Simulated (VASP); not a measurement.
# Zr3Au (Pm-3n) in VASP: single point with r2SCAN

Aim: the single point of Zr3Au with r2SCAN.

Everything below comes from runs of VASP 6.6.1. Logs are shortened: lines on timing, memory, paths and dates and some standing lists are left out, and cuts for length are marked.

## Step 1: The cell of the first run

Symmetry: Pm-3n, No. 223, cubic system. Conventional cell: a = 5.509 Å, b = 5.509 Å, c = 5.509 Å, α = 90.00°, β = 90.00°, γ = 90.00°. Au (site symmetry m-3) has 12 Zr at 3.08 Å within 4.1 Å. Zr (site symmetry -4m2) has 10 Zr at 2.75 to 3.37 Å and 4 Au at 3.08 Å within 3.6 Å.

## Step 2: Single point, r2SCAN

Input file POSCAR:

```
Zr3Au
1.0
    5.5088215076      0.0000000000      0.0000000000
    0.0000000000      5.5088215076      0.0000000000
    0.0000000000      0.0000000000      5.5088215076
Au Zr
2 6
Direct
    0.0000000000      0.0000000000      0.0000000000
    0.5000000000      0.5000000000      0.5000000000
    0.2500000000      0.0000000000      0.5000000000
    0.5000000000      0.7500000000      0.0000000000
    0.7500000000      0.0000000000      0.5000000000
    0.5000000000      0.2500000000      0.0000000000
    0.0000000000      0.5000000000      0.7500000000
    0.0000000000      0.5000000000      0.2500000000
```

Input file INCAR.step1:

```
ALGO     = Normal         # electronic algorithm
EDIFF    = 1E-4           # SCF threshold, eV
ENCUT    = 520            # plane-wave cutoff, eV
GGA      = PE             # functional
ISMEAR   = -1             # smearing method
LASPH    = T              # aspherical terms in the spheres
LCHARG   = F              # write CHGCAR
LREAL    = F              # projectors in reciprocal space
LWAVE    = T              # write WAVECAR
NBANDS   = 57             # bands
NELM     = 60             # most SCF steps
PREC     = Accurate       # precision mode
SIGMA    = 0.1            # smearing width, eV
```

Input file INCAR.step2:

```
ALGO     = Normal         # electronic algorithm
EDIFF    = 1E-7           # SCF threshold, eV
ENCUT    = 520            # plane-wave cutoff, eV
ISIF     = 2              # what is computed and relaxed
ISMEAR   = -1             # smearing method
ISTART   = 1            
LASPH    = T              # aspherical terms in the spheres
LCHARG   = T              # write CHGCAR
LELF     = T              # ELF
LMIXTAU  = T            
LREAL    = F              # projectors in reciprocal space
LVHAR    = T            
LWAVE    = F              # write WAVECAR
METAGGA  = R2SCAN         # meta-GGA
NBANDS   = 57             # bands
NELM     = 60             # most SCF steps
PREC     = Accurate       # precision mode
SIGMA    = 0.1            # smearing width, eV
```

Input file KPOINTS:

```
k-points
0
Gamma
  6 6 6
```

Potentials or basis: VASP PAW PBE potentials, release 64 (Au, Zr_sv).

Run with:

```sh
cat potpaw_PBE.64/Au/POTCAR potpaw_PBE.64/Zr_sv/POTCAR > POTCAR
cp INCAR.step1 INCAR
mpirun -np 1 vasp_std > vasp.out
cp INCAR.step2 INCAR
mpirun -np 1 vasp_std > vasp.out
```

OUTCAR:

```text
EDIFF = 1E-7
   ENCUT = 520
   ISIF = 2
   ISMEAR = -1
   ISTART = 1
   LASPH = T
   LREAL = F
   METAGGA = R2SCAN
   NELM = 60
   PREC = Accurate

 ion  position               nearest neighbor table
   1  0.000  0.000  0.000-   3 3.08   4 3.08   5 3.08   6 3.08   7 3.08   8 3.08   3 3.08   5 3.08
                             7 3.08   8 3.08   4 3.08   6 3.08
   2  0.500  0.500  0.500-   3 3.08   4 3.08   5 3.08   6 3.08   7 3.08   8 3.08   4 3.08   6 3.08
                             3 3.08   5 3.08   7 3.08   8 3.08
   3  0.250  0.000  0.500-   5 2.75   5 2.75   1 3.08   1 3.08   2 3.08   2 3.08   8 3.37   4 3.37
                             4 3.37   6 3.37   6 3.37   7 3.37   8 3.37   7 3.37
   4  0.500  0.750  0.000-   6 2.75   6 2.75   1 3.08   2 3.08   2 3.08   1 3.08   8 3.37   5 3.37
                             3 3.37   5 3.37   3 3.37   7 3.37   7 3.37   8 3.37
   5  0.750  0.000  0.500-   3 2.75   3 2.75   1 3.08   1 3.08   2 3.08   2 3.08   8 3.37   4 3.37
                             4 3.37   6 3.37   6 3.37   7 3.37   8 3.37   7 3.37
   6  0.500  0.250  0.000-   4 2.75   4 2.75   1 3.08   2 3.08   2 3.08   1 3.08   8 3.37   3 3.37
                             3 3.37   5 3.37   5 3.37   7 3.37   7 3.37   8 3.37
   7  0.000  0.500  0.750-   8 2.75   8 2.75   1 3.08   2 3.08   1 3.08   2 3.08   3 3.37   4 3.37
                             5 3.37   3 3.37   5 3.37   6 3.37   4 3.37   6 3.37
   8  0.000  0.500  0.250-   7 2.75   7 2.75   1 3.08   2 3.08   1 3.08   2 3.08   3 3.37   4 3.37
                             5 3.37   3 3.37   5 3.37   6 3.37   4 3.37   6 3.37

  LATTYP: Found a simple cubic cell.
 ALAT       =     5.5088215076

  Lattice vectors:

 A1 = (   5.5088215076,   0.0000000000,   0.0000000000)
 A2 = (   0.0000000000,   5.5088215076,   0.0000000000)
 A3 = (   0.0000000000,   0.0000000000,   5.5088215076)

Analysis of symmetry for initial positions (statically):
=====================================================================
 Subroutine PRICEL returns:
 Original cell was already a primitive cell.

 Routine SETGRP: Setting up the symmetry group for a
 simple cubic supercell.

 Subroutine GETGRP returns: Found 48 space group operations
 (whereof 24 operations were pure point group operations)
 out of a pool of 48 trial point group operations.

The static configuration has the point symmetry T_h .
 The point group associated with its full space group is O_h .

Analysis of symmetry for dynamics (positions and initial velocities):
=====================================================================
 Subroutine PRICEL returns:
 Original cell was already a primitive cell.

 Routine SETGRP: Setting up the symmetry group for a
 simple cubic supercell.

 Subroutine GETGRP returns: Found 48 space group operations
 (whereof 24 operations were pure point group operations)
[... 122 lines left out ...]
   NUPDOWN=      -1.0000    fix difference up-down
   EMIN   =  10.00;   EMAX   =-10.00  energy-range for DOS
   EFERMI =   0.00;   METHOD = LEGACY
   ISMEAR =    -1;   SIGMA  =   0.10  broadening in eV -4-tet -1-fermi 0-gaus
   EFERMI_NEDOS =   21; number of points for ismear=-14 and -15
   IALGO  =     38    algorithm
   IMIX   =      4    mixing-type and parameters
     AMIX     =   0.40;   BMIX     =  1.00
     AMIX_MAG =   1.60;   BMIX_MAG =  1.00
  volume/ion in A,a.u.               =      20.90       141.02
  Fermi-wavevector in a.u.,A,eV,Ry     =   1.351218  2.553432 24.841381  1.825790
  Thomas-Fermi vector in A             =   2.478658
   LORBIT       =      0    0 simple, 1 ext, 2 COOP (PROOUT), +10 PAW based schemes
   METAGGA = R2SCAN    functional components
   LHFCALC =     F    Hartree Fock is set to
   AEXX    =    0.0000 exact exchange contribution
   IVDW    =     0    specifies the selected vdW correction
   LEPSILON=     F    determine dielectric tensor
   LRPA    =     F    only Hartree local field effects (RPA)
 non-spin polarized calculation
  energy-cutoff  :      520.00
  volume of cell :      167.18
 maximum number of plane-waves:      4632
 NGX is ok and might be reduce to    42
   NGX = 21   NGY = 21   NGZ = 21

 number of electron      94.0000010 magnetization

 Free energy of the ion-electron system (eV)
  ---------------------------------------------------
  ext. energy  EPLUGINS =         0.00000000
  ---------------------------------------------------
  free energy    TOTEN  =      -240.89271415 eV

  energy without entropy =     -240.65749932  energy(sigma->0) =     -240.77510674

 E-fermi :   9.3383     XC(G=0): -12.5351

 val. band max:        9.3302883983   @ k =   0.5000   0.3333   0.3333
 cond. band min:       9.3440539590   @ k =   0.5000   0.0000   0.0000
 fundamental gap:      0.0137655607
 Fermi energy:         9.3382685539

 k-point     1 :       0.0000    0.0000    0.0000
  band No.  band energies     occupation
      1     -40.9647      2.00000
      2     -40.8827      2.00000
      3     -40.8827      2.00000
      4     -40.6463      2.00000
      5     -40.6463      2.00000
      6     -40.6463      2.00000
[... 1189 lines left out ...]
     56      11.4783      0.00000
     57      11.4783      0.00000

------------------------ aborting loop because EDIFF is reached ----------------------------------------

  FORCE on cell =-STRESS in cart. coord.  units (eV):
  Direction    XX          YY          ZZ          XY          YZ          ZX
  --------------------------------------------------------------------------------------
  -------------------------------------------------------------------------------------
  Total       -0.0091623     -0.0091623     -0.0091623      0.0000000     -0.0000000     -0.0000000
  in kB       -0.0878088     -0.0878088     -0.0878088      0.0000000     -0.0000000     -0.0000000
  external PRESSURE =      -0.0878088 kB  Pullay stress =       0.0000000 kB

 VOLUME and BASIS-vectors are now :
 -----------------------------------------------------------------------------
  energy-cutoff  :      520.00
  volume of cell :      167.18
      direct lattice vectors                 reciprocal lattice vectors
     5.508821508  0.000000000  0.000000000     0.181527029  0.000000000  0.000000000
     0.000000000  5.508821508  0.000000000     0.000000000  0.181527029  0.000000000
     0.000000000  0.000000000  5.508821508     0.000000000  0.000000000  0.181527029

 POSITION                                       TOTAL-FORCE (eV/Angst)
 -----------------------------------------------------------------------------------
      0.00000      0.00000      0.00000         0.000000     -0.000000      0.000000
      2.75441      2.75441      2.75441         0.000000     -0.000000      0.000000
      1.37721      0.00000      2.75441         0.000000      0.000000     -0.000000
      2.75441      4.13162      0.00000        -0.000000     -0.000000     -0.000000
      4.13162      0.00000      2.75441        -0.000000     -0.000000     -0.000000
      2.75441      1.37721      0.00000         0.000000      0.000000      0.000000
      0.00000      2.75441      4.13162         0.000000      0.000000      0.000000
      0.00000      2.75441      1.37721         0.000000      0.000000      0.000000
 -----------------------------------------------------------------------------------
    total drift:                                0.000000     -0.000000     -0.000000

  FREE ENERGIE OF THE ION-ELECTRON SYSTEM (eV)
  ---------------------------------------------------
  free  energy   TOTEN  =      -240.8927141508 eV

  energy  without entropy=     -240.6574993205  energy(sigma->0) =     -240.77510674
```

OUTCAR.step1:

```text
EDIFF = 1E-4
   ENCUT = 520
   GGA = PE
   ISMEAR = -1
   LASPH = T
[... 1446 lines left out ...]
      4.13162      0.00000      2.75441         0.000000      0.000000      0.000000
      2.75441      1.37721      0.00000        -0.000000      0.000000     -0.000000
      0.00000      2.75441      4.13162        -0.000000      0.000000     -0.000000
      0.00000      2.75441      1.37721         0.000000     -0.000000      0.000000
 -----------------------------------------------------------------------------------
    total drift:                                0.000000     -0.000000     -0.000000

  FREE ENERGIE OF THE ION-ELECTRON SYSTEM (eV)
  ---------------------------------------------------
  free  energy   TOTEN  =       -60.5780950202 eV

  energy  without entropy=      -60.3080873655  energy(sigma->0) =      -60.44309119
```

It took 18 min on 1 thread of Oxide Virtual Turin-like, shared host; peak memory 0.34 GiB.

What came out:

```
Free energy            : -240.8927 eV
Pressure               : 0.0 GPa
Band gap on the k mesh : zero (bands 47 and 48 overlap by 1.05 eV)
```

Caveat: the PAW data sets were made with another functional, which shifts forces and pressure a little; spin-orbit coupling is left out, which moves the levels of the heavy elements.
